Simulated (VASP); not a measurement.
# GdO (F-43m) in VASP: single point with LDA+U

Aim: the single point of GdO with LDA+U.

Everything below comes from runs of VASP 6.6.1. Logs are shortened: lines on timing, memory, paths and dates and some standing lists are left out, and cuts for length are marked.

## Step 1: The cell of the first run

Symmetry: F-43m, No. 216, cubic system. The conventional cell has a = 5.400 Å, b = 5.400 Å, c = 5.400 Å, α = 90.00°, β = 90.00°, γ = 90.00°. Gd (site symmetry -43m) has 4 O at 2.34 Å within 3.1 Å. Within 3.1 Å of O (site symmetry -43m) lie 4 Gd at 2.34 Å.

## Step 2: Single point, LDA+U, collinear spin, antiferromagnetic start

Input file INCAR:

```
SYSTEM = GdO
PREC = Accurate
ENCUT = 520
EDIFF = 1E-6
ISMEAR = -1
SIGMA = 0.1
LREAL = .FALSE.
LASPH = .TRUE.
NELM = 150
ALGO = Normal
ISIF = 2
LWAVE = .FALSE.
LCHARG = .FALSE.
ISPIN = 2
MAGMOM = 7 -7 0 0
LORBIT = 11
LMAXMIX = 6
LDAU = .TRUE.
LDAUTYPE = 2
LDAUL = 3 -1
LDAUU = 6 0
LDAUJ = 0 0
LDAUPRINT = 1
GGA = CA
NBANDS = 36
```

Input file KPOINTS:

```
regular mesh
0
G
  10 5 10
  0 0 0
```

Input file POSCAR:

```
GdO
1.0
    0.0000000000      2.7000000000      2.7000000000
    5.4000000000      0.0000000000      5.4000000000
    5.4000000000      2.7000000000      2.7000000000
Gd O
2 2
Direct
    0.0000000000      0.0000000000      0.0000000000
    0.0000000000      0.5000000000      0.0000000000
    0.2500000000      0.0000000000      0.2500000000
    0.2500000000      0.5000000000      0.2500000000
```

Potentials or basis: VASP PAW PBE potentials, release 64 (Gd, O).

On the command line:

```console
> cat potpaw_PBE.64/Gd/POTCAR potpaw_PBE.64/O/POTCAR > POTCAR
> mpirun -np 1 vasp_std > vasp.out
```

OUTCAR:

```text
SYSTEM = GdO
   PREC = Accurate
   ENCUT = 520
   EDIFF = 1E-6
   ISMEAR = -1
   LREAL = .FALSE.
   LASPH = .TRUE.
   NELM = 150
   ISIF = 2
   ISPIN = 2
   LORBIT = 11
   GGA = CA

 ion  position               nearest neighbor table
   1  0.000  0.000  0.000-   3 2.34   4 2.34   4 2.34   3 2.34
   2  0.000  0.500  0.000-   4 2.34   3 2.34   3 2.34   4 2.34
   3  0.250  0.000  0.250-   1 2.34   2 2.34   2 2.34   1 2.34
   4  0.250  0.500  0.250-   1 2.34   2 2.34   1 2.34   2 2.34

  LATTYP: Found a simple tetragonal cell.
 ALAT       =     3.8183766184
 C/A-ratio  =     1.4142135624

  Lattice vectors:

 A1 = (   0.0000000000,  -2.7000000000,   2.7000000000)
 A2 = (   0.0000000000,  -2.7000000000,  -2.7000000000)
 A3 = (   5.4000000000,   0.0000000000,   0.0000000000)

Analysis of symmetry for initial positions (statically):
=====================================================================
 Subroutine PRICEL returns following result:

  LATTYP: Found a face centered cubic cell.
 ALAT       =     5.4000000000
[... 12 lines left out ...]
 Subroutine GETGRP returns: Found  8 space group operations
 (whereof  8 operations were pure point group operations)
 out of a pool of 16 trial point group operations.

The static configuration has the point symmetry D_2d.

Analysis of symmetry for dynamics (positions and initial velocities):
=====================================================================
 Subroutine PRICEL returns following result:

  LATTYP: Found a face centered cubic cell.
 ALAT       =     5.4000000000
[... 12 lines left out ...]
 Subroutine GETGRP returns: Found  8 space group operations
 (whereof  8 operations were pure point group operations)
 out of a pool of 16 trial point group operations.

The dynamic configuration has the point symmetry D_2d.

Analysis of structural, dynamic, and magnetic symmetry:
=====================================================================
 Subroutine PRICEL returns following result:

  LATTYP: Found a face centered cubic cell.
 ALAT       =     5.4000000000
[... 12 lines left out ...]
 Subroutine GETGRP returns: Found  8 space group operations
 (whereof  8 operations were pure point group operations)
 out of a pool of 16 trial point group operations.

The overall configuration has the point symmetry D_2d.

 Subroutine INISYM returns: Found  8 space group operations
 (whereof  8 operations are pure point group operations),
 and found     2 'primitive' translations

----------------------------------------------------------------------------------------

                                     Primitive cell

  volume of cell :      39.3660

  direct lattice vectors                    reciprocal lattice vectors
     2.700000000 -2.700000000  0.000000000     0.185185185 -0.185185185  0.185185185
     0.000000000 -2.700000000 -2.700000000    -0.185185185 -0.185185185 -0.185185185
     2.700000000  0.000000000 -2.700000000     0.185185185  0.185185185 -0.185185185

  length of vectors
[... 166 lines left out ...]
atom =   2  type =  1  l = 3

 onsite density matrix

spin component  1

  0.0046  0.0000  0.0003 -0.0000 -0.0000  0.0000  0.0000
  0.0000  0.0276  0.0000 -0.0000 -0.0000 -0.0000  0.0000
  0.0003  0.0000  0.0041  0.0000 -0.0000  0.0000 -0.0000
 -0.0000 -0.0000  0.0000  0.0047  0.0000 -0.0001  0.0000
 -0.0000 -0.0000 -0.0000  0.0000  0.0042  0.0000 -0.0003
  0.0000 -0.0000  0.0000 -0.0001  0.0000  0.0040 -0.0000
  0.0000  0.0000 -0.0000  0.0000 -0.0003 -0.0000  0.0043

spin component  2

  0.9913 -0.0000 -0.0002  0.0000 -0.0000 -0.0000 -0.0000
 -0.0000  0.9932 -0.0000 -0.0000 -0.0000 -0.0000  0.0000
 -0.0002 -0.0000  0.9915  0.0000  0.0000  0.0000  0.0000
  0.0000 -0.0000  0.0000  0.9913 -0.0000  0.0000 -0.0000
 -0.0000 -0.0000  0.0000 -0.0000  0.9915  0.0000  0.0002
 -0.0000 -0.0000  0.0000  0.0000  0.0000  0.9916 -0.0000
 -0.0000  0.0000  0.0000 -0.0000  0.0002 -0.0000  0.9914

 occupancies and eigenvectors

  o =  0.0040  v = -0.0000  0.0000  0.0000  0.0000  0.7906  0.0000  0.6124  0.0000  0.0000  0.0000  0.0000  0.0000  0.0000  0.0000      0.0000  0.0000  0.0000  0.0000  0.0000  0.0000  0.0000  0.0000  0.0000  0.0000  0.0000  0.0000  0.0000  0.0000
  o =  0.0040  v =  0.0000 -0.0000 -0.0000  0.2222 -0.0000  0.9750 -0.0000  0.0000  0.0000  0.0000  0.0000  0.0000  0.0000  0.0000      0.0000  0.0000  0.0000  0.0000  0.0000  0.0000  0.0000  0.0000  0.0000  0.0000  0.0000  0.0000  0.0000  0.0000
  o =  0.0040  v = -0.4214 -0.0000  0.9069  0.0000 -0.0000  0.0000 -0.0000  0.0000  0.0000  0.0000  0.0000  0.0000  0.0000  0.0000      0.0000  0.0000  0.0000  0.0000  0.0000  0.0000  0.0000  0.0000  0.0000  0.0000  0.0000  0.0000  0.0000  0.0000
  o =  0.0045  v = -0.0000 -0.0000 -0.0000 -0.0000 -0.6124 -0.0000  0.7906  0.0000  0.0000  0.0000  0.0000  0.0000  0.0000  0.0000      0.0000  0.0000  0.0000  0.0000  0.0000  0.0000  0.0000  0.0000  0.0000  0.0000  0.0000  0.0000  0.0000  0.0000
  o =  0.0047  v =  0.0000  0.0000  0.0000  0.9750  0.0000 -0.2222  0.0000  0.0000  0.0000  0.0000  0.0000  0.0000  0.0000  0.0000      0.0000  0.0000  0.0000  0.0000  0.0000  0.0000  0.0000  0.0000  0.0000  0.0000  0.0000  0.0000  0.0000  0.0000
  o =  0.0047  v =  0.9069 -0.0000  0.4214 -0.0000 -0.0000  0.0000  0.0000  0.0000  0.0000  0.0000  0.0000  0.0000  0.0000  0.0000      0.0000  0.0000  0.0000  0.0000  0.0000  0.0000  0.0000  0.0000  0.0000  0.0000  0.0000  0.0000  0.0000  0.0000
  o =  0.0276  v = -0.0000 -1.0000 -0.0000 -0.0000  0.0000  0.0000 -0.0000  0.0000  0.0000  0.0000  0.0000  0.0000  0.0000  0.0000      0.0000  0.0000  0.0000  0.0000  0.0000  0.0000  0.0000  0.0000  0.0000  0.0000  0.0000  0.0000  0.0000  0.0000
  o =  0.9912  v =  0.0000  0.0000  0.0000  0.0000  0.0000  0.0000  0.0000  0.0000 -0.0000 -0.0000  0.0000 -0.6124 -0.0000  0.7906      0.0000  0.0000  0.0000  0.0000  0.0000  0.0000  0.0000  0.0000  0.0000  0.0000  0.0000  0.0000  0.0000  0.0000
  o =  0.9912  v =  0.0000  0.0000  0.0000  0.0000  0.0000  0.0000  0.0000  0.0000 -0.0000 -0.0000 -0.9935 -0.0000  0.1134  0.0000      0.0000  0.0000  0.0000  0.0000  0.0000  0.0000  0.0000  0.0000  0.0000  0.0000  0.0000  0.0000  0.0000  0.0000
  o =  0.9912  v =  0.0000  0.0000  0.0000  0.0000  0.0000  0.0000  0.0000 -0.8549 -0.0000 -0.5187  0.0000 -0.0000 -0.0000 -0.0000      0.0000  0.0000  0.0000  0.0000  0.0000  0.0000  0.0000  0.0000  0.0000  0.0000  0.0000  0.0000  0.0000  0.0000
  o =  0.9916  v =  0.0000  0.0000  0.0000  0.0000  0.0000  0.0000  0.0000  0.0000  0.0000 -0.0000  0.1134 -0.0000  0.9935 -0.0000      0.0000  0.0000  0.0000  0.0000  0.0000  0.0000  0.0000  0.0000  0.0000  0.0000  0.0000  0.0000  0.0000  0.0000
  o =  0.9916  v =  0.0000  0.0000  0.0000  0.0000  0.0000  0.0000  0.0000  0.5187 -0.0000 -0.8549  0.0000 -0.0000 -0.0000 -0.0000      0.0000  0.0000  0.0000  0.0000  0.0000  0.0000  0.0000  0.0000  0.0000  0.0000  0.0000  0.0000  0.0000  0.0000
  o =  0.9916  v =  0.0000  0.0000  0.0000  0.0000  0.0000  0.0000  0.0000  0.0000  0.0000 -0.0000  0.0000  0.7906  0.0000  0.6124      0.0000  0.0000  0.0000  0.0000  0.0000  0.0000  0.0000  0.0000  0.0000  0.0000  0.0000  0.0000  0.0000  0.0000
  o =  0.9932  v =  0.0000  0.0000  0.0000  0.0000  0.0000  0.0000  0.0000  0.0000 -1.0000  0.0000  0.0000  0.0000  0.0000  0.0000      0.0000  0.0000  0.0000  0.0000  0.0000  0.0000  0.0000  0.0000  0.0000  0.0000  0.0000  0.0000  0.0000  0.0000

 number of electron      47.9999995 magnetization      -0.0000000

 Free energy of the ion-electron system (eV)
  ---------------------------------------------------
  ext. energy  EPLUGINS =         0.00000000
  ---------------------------------------------------
  free energy    TOTEN  =       -44.71107430 eV

  energy without entropy =      -44.57695984  energy(sigma->0) =      -44.64401707

 E-fermi :   3.8329     XC(G=0): -10.5683

 val. band max:        3.8045714119   @ k =   0.3000   0.0000   0.0000
 cond. band min:       3.8638824861   @ k =  -0.4000   0.4000   0.1000
 fundamental gap:      0.0593110741
 Fermi energy:         3.8329020160

 spin component 1

 k-point     1 :       0.0000    0.0000    0.0000
  band No.  band energies     occupation
      1     -41.6669      1.00000
      2     -38.7917      1.00000
      3     -19.7048      1.00000
      4     -19.1593      1.00000
      5     -19.1593      1.00000
      6     -17.5814      1.00000
[... 1865 lines left out ...]
     35       6.7209      0.00000
     36       6.9829      0.00000

 [... further k-points ...]

------------------------ aborting loop because EDIFF is reached ----------------------------------------

  FORCE on cell =-STRESS in cart. coord.  units (eV):
  Direction    XX          YY          ZZ          XY          YZ          ZX
  --------------------------------------------------------------------------------------
  -------------------------------------------------------------------------------------
  Total       -3.4555872     -3.4497454     -3.4497454      0.0000000      0.0000000     -0.0000000
  in kB      -70.3203717    -70.2014927    -70.2014927      0.0000000      0.0000000     -0.0000000
  external PRESSURE =     -70.2411191 kB  Pullay stress =       0.0000000 kB

 VOLUME and BASIS-vectors are now :
 -----------------------------------------------------------------------------
  energy-cutoff  :      520.00
  volume of cell :       78.73
      direct lattice vectors                 reciprocal lattice vectors
     0.000000000  2.700000000  2.700000000    -0.185185185  0.185185185  0.185185185
     5.400000000  0.000000000  5.400000000     0.000000000 -0.185185185  0.185185185
     5.400000000  2.700000000  2.700000000     0.185185185  0.185185185 -0.185185185

 POSITION                                       TOTAL-FORCE (eV/Angst)
 -----------------------------------------------------------------------------------
      0.00000      0.00000      0.00000        -0.000000     -0.000000      0.000000
      2.70000      0.00000      2.70000        -0.000000     -0.000000     -0.000000
      1.35000      1.35000      1.35000         0.000000      0.000000     -0.000000
      4.05000      1.35000      4.05000         0.000000     -0.000000      0.000000
 -----------------------------------------------------------------------------------
    total drift:                               -0.000005     -0.000014     -0.000004

  FREE ENERGIE OF THE ION-ELECTRON SYSTEM (eV)
  ---------------------------------------------------
  free  energy   TOTEN  =       -44.7110743003 eV

  energy  without entropy=      -44.5769598417  energy(sigma->0) =      -44.64401707

 total charge

# of ion       s       p       d       f       tot
--------------------------------------------------
    1        2.029   5.604   0.523   6.988  15.145
    2        2.029   5.604   0.523   6.988  15.145
    3        1.557   3.396   0.000   0.000   4.953
    4        1.557   3.396   0.000   0.000   4.953
--------------------------------------------------
tot          7.173  18.001   1.047  13.975  40.196

 magnetization (x)

# of ion       s       p       d       f       tot
--------------------------------------------------
    1       -0.002  -0.060   0.066   6.884   6.887
    2        0.002   0.060  -0.066  -6.884  -6.887
    3        0.000   0.000   0.000   0.000   0.000
    4        0.000   0.000   0.000   0.000   0.000
--------------------------------------------------
tot          0.000   0.000  -0.000   0.000  -0.000
```

Run time: 11 min. Hardware: 1 thread of Intel Xeon 6975P-C (Granite Rapids), shared host; peak memory 0.42 GiB.

What came out:

```yaml
Free_energy: -44.7111 eV
Pressure: -7.0 GPa
Band_gap_on_the_k_mesh: zero (filled and empty bands overlap)
Net_moment: 0.00 μB per cell
Site_moments: Gd +6.89, -6.89; O +0.00 μB
Valence_electrons_inside_the_program's_atomic_spheres: Gd 15.14; O 4.95
```

Levels at points of the mesh, in eV from the Fermi level:
Spin up:
```csv
k point,band 21,band 22,band 23,band 24,band 25,band 26,band 27,band 28
"(0.00, 0.00, 0.00)",-5.75,-4.63,-4.63,-1.97,-0.29,0.92,2.41,2.41
"(0.50, 0.00, 0.00)",-5.36,-5.32,-5.30,0.31,0.63,1.94,2.11,2.18
"(0.50, 0.00, 0.50)",-4.63,-4.63,-4.52,-0.30,-0.30,0.74,1.14,2.48
```
Spin down:
```csv
k point,band 20,band 21,band 22,band 23,band 24,band 25,band 26,band 27,band 28,band 29
"(0.00, 0.00, 0.00)",-5.75,-5.75,-4.63,-4.63,-1.97,-0.29,0.92,2.41,2.41,2.46
"(0.50, 0.00, 0.00)",-5.37,-5.36,-5.32,-5.30,0.31,0.63,1.94,2.11,2.18,2.24
"(0.50, 0.00, 0.50)",-4.74,-4.63,-4.63,-4.52,-0.30,-0.30,0.74,1.14,2.48,2.48
```

Eigenvalues of the final occupation matrices:
| site | spin | trace | eigenvalues |
| --- | --- | --- | --- |
| site 1 f | 1 | 6.94 | 0.99 0.99 0.99 0.99 0.99 0.99 0.99 |
| site 1 f | 2 | 0.05 | 0.00 0.00 0.00 0.00 0.00 0.00 0.03 |
| site 2 f | 1 | 0.05 | 0.00 0.00 0.00 0.00 0.00 0.00 0.03 |
| site 2 f | 2 | 6.94 | 0.99 0.99 0.99 0.99 0.99 0.99 0.99 |

Caveat: the cell stands under tension; the PAW data sets were made with another functional, which shifts forces and pressure a little; spin-orbit coupling is left out, which moves the levels of the heavy elements.

The gap in the log of VASP goes by the Fermi energy; the results here count the filled bands.